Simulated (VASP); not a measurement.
# LiNbO3 (P1) in VASP: notebook

The runs below take LiNbO3 through single point, with LDA.

Program: VASP 6.6.1. These are calculated values, not measurements. Logs are shortened: lines on timing, memory, paths and dates and some standing lists are left out, and cuts for length are marked.

## 1. The cell of the first run

The typed cell holds 20 atoms: a = 5.146 Å, b = 5.146 Å, c = 11.855 Å, α = 57.14°, β = 57.14°, γ = 60.00°.

## 2. Single point, LDA (the part above a cut slid along it)

INCAR

```
SYSTEM = LiNbO3
  PREC = Accurate
  ENCUT = 520
  EDIFF = 1E-7
  ISMEAR = 0
  SIGMA = 0.05
  LREAL = Auto
  LASPH = .True.
  NELM = 100
  ALGO = Normal
  ISIF = 2
  LWAVE = .False.
  LCHARG = .False.
  GGA = CA
  NBANDS = 84
```

KPOINTS

```
Automatic mesh
0
Gamma
  5 5 3
  0 0 0
```

POSCAR

```
LiNbO3
1.0
   -5.1456823027      0.0000000000      0.0000000000
   -2.5728411514     -4.4562915940      0.0000000000
   -6.4321028785     -3.7135763283      9.2395853001
Li Nb O
4 4 12
Direct
   -0.1541935812     -0.1541935812      0.9516722974
    0.5958064188      0.5958064188      0.4516722974
   -0.0124064188     -0.0124064188      0.3815277026
    0.2375935812      0.2375935812      0.8815277026
    0.1115542615      0.1115542615      0.6327748862
    0.8615542615      0.8615542615      0.1327748862
   -0.2781542615     -0.2781542615      0.7004251138
    0.4718457385      0.4718457385      0.2004251138
    0.4456285394      0.7092389372      0.2849167856
   -0.3043714606     -0.0407610628      0.7849167856
    0.0494405595      0.4456285394      0.2849167856
    0.2994405595     -0.3043714606      0.7849167856
    0.7092389372      0.0494405595      0.2849167856
   -0.0407610628      0.2994405595      0.7849167856
    0.8877714606      0.6241610628      0.0482832144
    0.1377714606     -0.1258389372      0.5482832144
    0.2839594405      0.8877714606      0.0482832144
    0.5339594405      0.1377714606      0.5482832144
    0.6241610628      0.2839594405      0.0482832144
   -0.1258389372      0.5339594405      0.5482832144
```

Potentials or basis: VASP PAW LDA potentials, release 64 (Li_sv, Nb_sv, O).

On the command line:

```
$ cat potpaw_LDA.64/Li_sv/POTCAR potpaw_LDA.64/Nb_sv/POTCAR potpaw_LDA.64/O/POTCAR > POTCAR
$ mpirun -np 1 vasp_std > vasp.out
```

OUTCAR:

```text
SYSTEM = LiNbO3
   PREC = Accurate
   ENCUT = 520
   EDIFF = 1E-7
   ISMEAR = 0
   LREAL = Auto
   LASPH = .True.
   NELM = 100
   ISIF = 2
   GGA = CA

 ion  position               nearest neighbor table
   1  0.846  0.846  0.952-  15 1.12  10 2.19  12 2.19  14 2.19   6 2.24   8 2.74
   2  0.596  0.596  0.452-  16 2.10  20 2.10  18 2.10   9 2.19  11 2.19  13 2.19
   3  0.988  0.988  0.382-   9 2.10  13 2.10  11 2.10  16 2.19  18 2.19  20 2.19
   4  0.238  0.238  0.882-  17 1.85  10 2.10  14 2.10  12 2.10   6 2.76
   5  0.112  0.112  0.633-  18 1.88  20 1.88  16 1.88  10 2.10  12 2.10  14 2.10   7 3.04   7 3.04
                             7 3.04
   6  0.862  0.862  0.133-  17 1.88  19 1.88  15 1.88   9 2.10  11 2.10  13 2.10   1 2.24   4 2.76
                             8 3.04   8 3.04   8 3.04
   7  0.722  0.722  0.700-  12 1.88  14 1.88  10 1.88  16 2.10  18 2.10  20 2.10   5 3.04   5 3.04
                             5 3.04
   8  0.472  0.472  0.200-  11 1.88  13 1.88   9 1.88  15 2.10  17 2.10  19 2.10   1 2.74   6 3.04
                             6 3.04   6 3.04
   9  0.446  0.709  0.285-   8 1.88   3 2.10   6 2.10   2 2.19
  10  0.696  0.959  0.785-   7 1.88   4 2.10   5 2.10   1 2.19
  11  0.049  0.446  0.285-   8 1.88   3 2.10   6 2.10   2 2.19
  12  0.299  0.696  0.785-   7 1.88   4 2.10   5 2.10   1 2.19
  13  0.709  0.049  0.285-   8 1.88   3 2.10   6 2.10   2 2.19
  14  0.959  0.299  0.785-   7 1.88   4 2.10   5 2.10   1 2.19
  15  0.888  0.624  0.048-   1 1.12   6 1.88   8 2.10
  16  0.138  0.874  0.548-   5 1.88   2 2.10   7 2.10   3 2.19
  17  0.284  0.888  0.048-   4 1.85   6 1.88   8 2.10
  18  0.534  0.138  0.548-   5 1.88   2 2.10   7 2.10   3 2.19
  19  0.624  0.284  0.048-   6 1.88   8 2.10
  20  0.874  0.534  0.548-   5 1.88   2 2.10   7 2.10   3 2.19

 -----------------------------------------------------------------------------
|                                                                             |
|           W    W    AA    RRRRR   N    N  II  N    N   GGGG   !!!           |
|           W    W   A  A   R    R  NN   N  II  NN   N  G    G  !!!           |
|           W    W  A    A  R    R  N N  N  II  N N  N  G       !!!           |
|           W WW W  AAAAAA  RRRRR   N  N N  II  N  N N  G  GGG   !            |
|           WW  WW  A    A  R   R   N   NN  II  N   NN  G    G                |
|           W    W  A    A  R    R  N    N  II  N    N   GGGG   !!!           |
|                                                                             |
|     The distance between some ions is very small. Please check the          |
|     nearest-neighbor list in the OUTCAR file.                               |
|     I HOPE YOU KNOW WHAT YOU ARE DOING!                                     |
|                                                                             |
 -----------------------------------------------------------------------------

  LATTYP: Found a base centered monoclinic cell.
 ALAT       =     8.9125831880
 B/A-ratio  =     0.5773502692
 C/A-ratio  =     1.0500018107
 COS(beta)  =    -0.1587298850

  Lattice vectors:

 A1 = (  -5.1456823027,   0.0000000000,   0.0000000000)
 A2 = (  -2.5728411514,  -4.4562915940,   0.0000000000)
 A3 = (   1.2864205756,   0.7427152657,   9.2395853001)

Analysis of symmetry for initial positions (statically):
=====================================================================
 Subroutine PRICEL returns:
 Original cell was already a primitive cell.

 Routine SETGRP: Setting up the symmetry group for a
 base centered monoclinic supercell.

 Subroutine GETGRP returns: Found  1 space group operations
 (whereof  1 operations were pure point group operations)
 out of a pool of  4 trial point group operations.

The static configuration has the point symmetry C_1 .

Analysis of symmetry for dynamics (positions and initial velocities):
=====================================================================
 Subroutine PRICEL returns:
 Original cell was already a primitive cell.

[... 44 lines left out ...]
   PSTRESS=    0.0 pullay stress
   NELECT =     136.0000    total number of electrons
   NUPDOWN=      -1.0000    fix difference up-down
   EMIN   =  10.00;   EMAX   =-10.00  energy-range for DOS
   EFERMI =   0.00;   METHOD = LEGACY
   ISMEAR =     0;   SIGMA  =   0.05  broadening in eV -4-tet -1-fermi 0-gaus
   EFERMI_NEDOS =   21; number of points for ismear=-14 and -15
   IALGO  =     38    algorithm
   IMIX   =      4    mixing-type and parameters
     AMIX     =   0.40;   BMIX     =  1.00
     AMIX_MAG =   1.60;   BMIX_MAG =  1.00
  volume/ion in A,a.u.               =      10.59        71.49
  Fermi-wavevector in a.u.,A,eV,Ry     =   1.412206  2.668683 27.134458  1.994326
  Thomas-Fermi vector in A             =   2.533979
   LORBIT       =      0    0 simple, 1 ext, 2 COOP (PROOUT), +10 PAW based schemes
   GGA     = CA    functional components
   LHFCALC =     F    Hartree Fock is set to
   AEXX    =    0.0000 exact exchange contribution
   IVDW    =     0    specifies the selected vdW correction
   LEPSILON=     F    determine dielectric tensor
   LRPA    =     F    only Hartree local field effects (RPA)
 non-spin polarized calculation
 Gauss-broadening in eV      SIGMA  =   0.05
  energy-cutoff  :      520.00
  volume of cell :      211.87
 maximum number of plane-waves:      5753
 NGX is ok and might be reduce to    40
   NGX = 19   NGY = 19   NGZ = 45

 number of electron     135.9999993 magnetization

 Free energy of the ion-electron system (eV)
  ---------------------------------------------------
  ext. energy  EPLUGINS =         0.00000000
  ---------------------------------------------------
  free energy    TOTEN  =      -166.18277687 eV

  energy without entropy =     -166.18277687  energy(sigma->0) =     -166.18277687

 E-fermi :   3.5548     XC(G=0): -11.2485

 val. band max:        3.2602775544   @ k =   0.0000  -0.4000   0.0000
 cond. band min:       6.7857607461   @ k =  -0.2000   0.4000  -0.0000
 fundamental gap:      3.5254831918
 Fermi energy:         3.5548006031

 k-point     1 :       0.0000    0.0000    0.0000
  band No.  band energies     occupation
      1     -50.5294      2.00000
      2     -50.4746      2.00000
      3     -50.4171      2.00000
      4     -50.3720      2.00000
      5     -39.3479      2.00000
      6     -38.3116      2.00000
[... 1981 lines left out ...]
     79       8.5312      0.00000
     80       8.6346      0.00000

 [... further k-points ...]

 [bands above 80 left out]

------------------------ aborting loop because EDIFF is reached ----------------------------------------

  FORCE on cell =-STRESS in cart. coord.  units (eV):
  Direction    XX          YY          ZZ          XY          YZ          ZX
  --------------------------------------------------------------------------------------
  -------------------------------------------------------------------------------------
  Total        5.0537516     11.2864696     31.7518849     -3.0049923     15.5831159     -8.7209585
  in kB       38.2168976     85.3492380    240.1104406    -22.7240058    117.8408409    -65.9486263
  external PRESSURE =     121.2255254 kB  Pullay stress =       0.0000000 kB

 VOLUME and BASIS-vectors are now :
 -----------------------------------------------------------------------------
  energy-cutoff  :      520.00
  volume of cell :      211.87
      direct lattice vectors                 reciprocal lattice vectors
    -5.145682303  0.000000000  0.000000000    -0.194337688  0.112200916 -0.090191638
    -2.572841151 -4.456291594  0.000000000     0.000000000 -0.224401833 -0.090191638
    -6.432102879 -3.713576328  9.239585300     0.000000000  0.000000000  0.108229966

 POSITION                                       TOTAL-FORCE (eV/Angst)
 -----------------------------------------------------------------------------------
    -12.64963     -7.30327      8.79306        10.340129    -18.393021    -30.761589
     -7.50395     -4.33241      4.17326        -0.005465     -0.001558     -0.001088
    -10.07679     -5.81784      3.52516         0.005837     -0.008727     -0.030758
     -7.50395     -4.33241      8.14495        -0.352696     -0.383739     -0.864343
     -4.93111     -2.84698      5.84658         0.067971      0.053314      0.007835
     -7.50395     -4.33241      1.22678        -1.552826     -1.284824      3.299542
[... 12 lines left out ...]
     -4.25288     -1.44471      0.44612        -0.674774      1.008776      0.529090
     -9.39856     -4.41557      5.06591         0.019085     -0.014972     -0.014347
 -----------------------------------------------------------------------------------
    total drift:                               -0.003704      0.010131      0.010315

  FREE ENERGIE OF THE ION-ELECTRON SYSTEM (eV)
  ---------------------------------------------------
  free  energy   TOTEN  =      -166.1827768725 eV

  energy  without entropy=     -166.1827768725  energy(sigma->0) =     -166.18277687
```

Wall time 32 min (1 thread of Intel Xeon Platinum 8488C (Sapphire Rapids), shared host); peak memory 0.56 GiB.

Results:

```yaml
Free_energy: -166.1828 eV
Largest_force: 37.303 eV/Å
Band_gap_on_the_k_mesh: 3.53 eV (least direct gap 3.54 eV)
```

Forces in eV/Å, atoms in the order of the input:
```
Li   10.340 -18.393 -30.762
Li   -0.005  -0.002  -0.001
Li    0.006  -0.009  -0.031
Li   -0.353  -0.384  -0.864
Nb    0.068   0.053   0.008
Nb   -1.553  -1.285   3.300
Nb   -0.058  -0.145   0.211
Nb    0.615   0.466  -0.121
O    -0.016   0.028  -0.072
O    -0.039   0.062  -0.297
O    -0.183   0.031   0.120
O    -0.006   0.096  -0.103
O     0.017   0.012   0.076
O    -0.235   0.370  -0.021
O    -8.276  18.140  27.801
O     0.019   0.066  -0.052
O     0.370  -0.091   0.314
O    -0.056  -0.010  -0.021
O    -0.675   1.009   0.529
O     0.019  -0.015  -0.014
```

Levels at points of the mesh, in eV from the valence-band top:
| k point | band 64 | band 65 | band 66 | band 67 | band 68 | band 69 | band 70 | band 71 | band 72 | band 73 |
| --- | --- | --- | --- | --- | --- | --- | --- | --- | --- | --- |
| (0.00, 0.00, 0.00) | -0.51 | -0.42 | -0.32 | -0.22 | -0.08 | 3.94 | 4.18 | 4.49 | 4.57 | 4.70 |

Caveat: the cell differs from its parent crystal (the part above a cut slid along it); the cutoff is under 1.25 times the usual one of these potentials, so pressure, stress and relaxed cells hold a basis-set (Pulay) error; atoms lie so close that the PAW spheres overlap strongly, which falsifies energies and pressures; forces of over 1 eV/Å act on the atoms, so gaps and moduli don't describe the material at rest.

## 3. Single point, LDA (the part above a cut slid along it)

INCAR

```
  ALGO = Normal
  EDIFF = 1E-7
  ENCUT = 520
  GGA = CA
  ISIF = 2
  ISMEAR = 0
  LASPH = True
  LCHARG = True
  LELF = True
  LREAL = Auto
  LVHAR = True
  LWAVE = False
  NBANDS = 84
  NELM = 60
  PREC = Accurate
  SIGMA = 0.05
```

KPOINTS

```
k-points
0
Gamma
  5 5 3
```

POSCAR

```
LiNbO3
1.0
   -5.1456823027      0.0000000000      0.0000000000
   -2.5728411514     -4.4562915940      0.0000000000
   -9.0046867457     -5.1988583165      9.2395853001
Li Nb O
4 4 12
Direct
   -0.4713859579     -0.4713859579      0.9516722974
    0.4452640421      0.4452640421      0.4516722974
   -0.1395696021     -0.1395696021      0.3815277026
   -0.0562196021     -0.0562196021      0.8815277026
   -0.0993496081     -0.0993496081      0.6327748862
    0.8173003919      0.8173003919      0.1327748862
   -0.5116059519     -0.5116059519      0.7004251138
    0.4050440481      0.4050440481      0.2004251138
    0.3506657747      0.6142761725      0.2849167856
   -0.5659842253     -0.3023738275      0.7849167856
   -0.0455222052      0.3506657747      0.2849167856
    0.0378277948     -0.5659842253      0.7849167856
    0.6142761725     -0.0455222052      0.2849167856
   -0.3023738275      0.0378277948      0.7849167856
    0.8716786653      0.6080682675      0.0482832144
   -0.0449713347     -0.3085817325      0.5482832144
    0.2678666452      0.8716786653      0.0482832144
    0.3512166452     -0.0449713347      0.5482832144
    0.6080682675      0.2678666452      0.0482832144
   -0.3085817325      0.3512166452      0.5482832144
```

Potentials or basis: VASP PAW LDA potentials, release 64 (Li_sv, Nb_sv, O).

On the command line:

```
$ cat potpaw_LDA.64/Li_sv/POTCAR potpaw_LDA.64/Nb_sv/POTCAR potpaw_LDA.64/O/POTCAR > POTCAR
$ mpirun -np 1 vasp_std > vasp.out
```

It took 32 min on 1 thread of Intel Xeon Platinum 8488C (Sapphire Rapids), shared host; peak memory 0.6 GiB.

Results (log left out):

- Free energy: -170.5841 eV
- Largest force: 16.860 eV/Å
- Band gap on the k mesh: 3.74 eV (least direct gap 3.77 eV)

Forces on the atoms (eV/Å):
```
Li    8.002  -8.478 -12.181
Li    0.000  -0.003   0.011
Li    0.004   0.003  -0.005
Li    0.680  -0.154  -2.061
Nb    0.007  -0.084   0.021
Nb   -1.075  -0.055   0.923
Nb   -0.168   0.077   0.117
Nb   -0.123  -0.414   0.047
O    -0.007   0.051   0.040
O    -0.076  -0.015   0.000
O     0.047   0.037   0.061
O     0.036   0.301  -0.160
O     0.013   0.006   0.023
O    -0.111   0.136  -0.383
O    -0.386  -0.155   1.099
O     0.020   0.048  -0.046
O     0.762   0.571   0.640
O    -0.043  -0.010  -0.023
O    -7.627   8.134  11.926
O     0.045   0.002  -0.049
```

Levels at points of the mesh, in eV from the valence-band top:
| k point | band 66 | band 67 | band 68 | band 69 | band 70 | band 71 |
| --- | --- | --- | --- | --- | --- | --- |
| (0.00, 0.00, 0.00) | -0.41 | -0.26 | -0.17 | 4.14 | 4.22 | 4.47 |

Caveat: the cell differs from its parent crystal (the part above a cut slid along it); the cutoff is under 1.25 times the usual one of these potentials, so pressure, stress and relaxed cells hold a basis-set (Pulay) error; atoms lie so close that the PAW spheres overlap strongly, which falsifies energies and pressures; forces of over 1 eV/Å act on the atoms, so gaps and moduli don't describe the material at rest. A k mesh can miss the band edges.

## 4. Single point, LDA (the part above a cut slid along it)

INCAR

```
SYSTEM = LiNbO3
PREC = Accurate
ENCUT = 520
EDIFF = 1E-7
ISMEAR = 0
SIGMA = 0.05
LREAL = Auto
LASPH = .True.
NELM = 100
ALGO = Normal
ISIF = 2
LWAVE = .False.
LCHARG = .True.
GGA = CA
LELF = .True.
LVHAR = .True.
NBANDS = 84
```

KPOINTS

```
regular mesh
0
Gamma
  5 5 3
  0 0 0
```

POSCAR

```
LiNbO3
1.0
   -5.1456823027      0.0000000000      0.0000000000
   -2.5728411514     -4.4562915940      0.0000000000
   -5.7891498747     -3.3423672385      9.2395853001
Li Nb O
4 4 12
Direct
   -0.0749192788     -0.0749192788      0.9516722974
    0.6334307212      0.6334307212      0.4516722974
    0.0193748388      0.0193748388      0.3815277026
    0.3110248388      0.3110248388      0.8815277026
    0.1642644095      0.1642644095      0.6327748862
    0.8726144095      0.8726144095      0.1327748862
   -0.2198088495     -0.2198088495      0.7004251138
    0.4885411505      0.4885411505      0.2004251138
    0.4693621076      0.7329725054      0.2849167856
   -0.2389878924      0.0246225054      0.7849167856
    0.0731741277      0.4693621076      0.2849167856
    0.3648241277     -0.2389878924      0.7849167856
    0.7329725054      0.0731741277      0.2849167856
    0.0246225054      0.3648241277      0.7849167856
    0.8917934524      0.6281830546      0.0482832144
    0.1834434524     -0.0801669454      0.5482832144
    0.2879814323      0.8917934524      0.0482832144
    0.5796314323      0.1834434524      0.5482832144
    0.6281830546      0.2879814323      0.0482832144
   -0.0801669454      0.5796314323      0.5482832144
```

On the command line:

```
$ cat potpaw_LDA.64/Li_sv/POTCAR potpaw_LDA.64/Nb_sv/POTCAR potpaw_LDA.64/O/POTCAR > POTCAR
$ mpirun -np 1 vasp_std > vasp.out
```

Wall time 59 min (1 thread of Intel Xeon 8259CL, shared host); peak memory 0.57 GiB.

The run converged. Its results:

- Free energy: -169.4194 eV
- Largest force: 13.414 eV/Å
- Band gap on the k mesh: 3.51 eV (least direct gap 3.56 eV)

Forces on the atoms (eV/Å):
```
Li    0.355  -4.430 -12.656
Li    0.003   0.004  -0.016
Li    0.000  -0.002  -0.037
Li   -0.056  -0.053   0.006
Nb    0.014   0.007  -0.027
Nb   -2.694  -2.130   7.274
Nb   -0.058  -0.038   0.232
Nb    0.157   0.201  -0.713
O     0.030   0.060   0.054
O    -0.130  -0.143  -0.026
O     0.036  -0.074   0.059
O     0.037   0.014   0.035
O     0.018   0.093   0.075
O    -0.237   0.198  -0.191
O     2.087   5.223   5.421
O     0.017   0.035  -0.024
O     0.817  -0.268  -0.002
O    -0.050   0.003  -0.021
O    -0.376   1.328   0.566
O     0.029  -0.028  -0.009
```

Levels at points of the mesh, in eV from the valence-band top:
```csv
k point,band 65,band 66,band 67,band 68,band 69,band 70,band 71,band 72
"(0.00, 0.00, 0.00)",-0.38,-0.30,-0.29,-0.05,3.82,4.25,4.53,4.60
```

Caveat: the cell differs from its parent crystal (the part above a cut slid along it); the cutoff is under 1.25 times the usual one of these potentials, so pressure, stress and relaxed cells hold a basis-set (Pulay) error; atoms lie so close that the PAW spheres overlap strongly, which falsifies energies and pressures; forces of over 1 eV/Å act on the atoms, so gaps and moduli don't describe the material at rest.

## 5. Overview

| cell | gap on the mesh (eV) | largest force (eV/Å) |
| --- | --- | --- |
| a = 5.146, b = 5.146, c = 11.855 Å, angles 57.1, 57.1, 60.0°, 20 atoms | 3.53 | 37.30 |
| a = 5.146, b = 5.146, c = 13.910 Å, angles 49.7, 49.7, 60.0°, 20 atoms | 3.74 | 16.86 |
| a = 5.146, b = 5.146, c = 11.404 Å, angles 59.5, 59.5, 60.0°, 20 atoms | 3.51 | 13.41 |

Alike in all rows: task single point; level LDA; potentials or basis VASP PAW LDA potentials, release 64 (Li_sv, Nb_sv, O); no spin polarisation; k mesh 5 × 5 × 3; cutoff (eV) 520; smearing gaussian 0.05 eV.

Caveats: the cutoff is under 1.25 times the usual one of these potentials, so pressure, stress and relaxed cells hold a basis-set (Pulay) error; atoms lie so close that the PAW spheres overlap strongly, which falsifies energies and pressures; forces of over 1 eV/Å act on the atoms, so gaps and moduli don't describe the material at rest.

Total energies depend on the potentials used, so only differences within one code and one set of settings carry meaning.
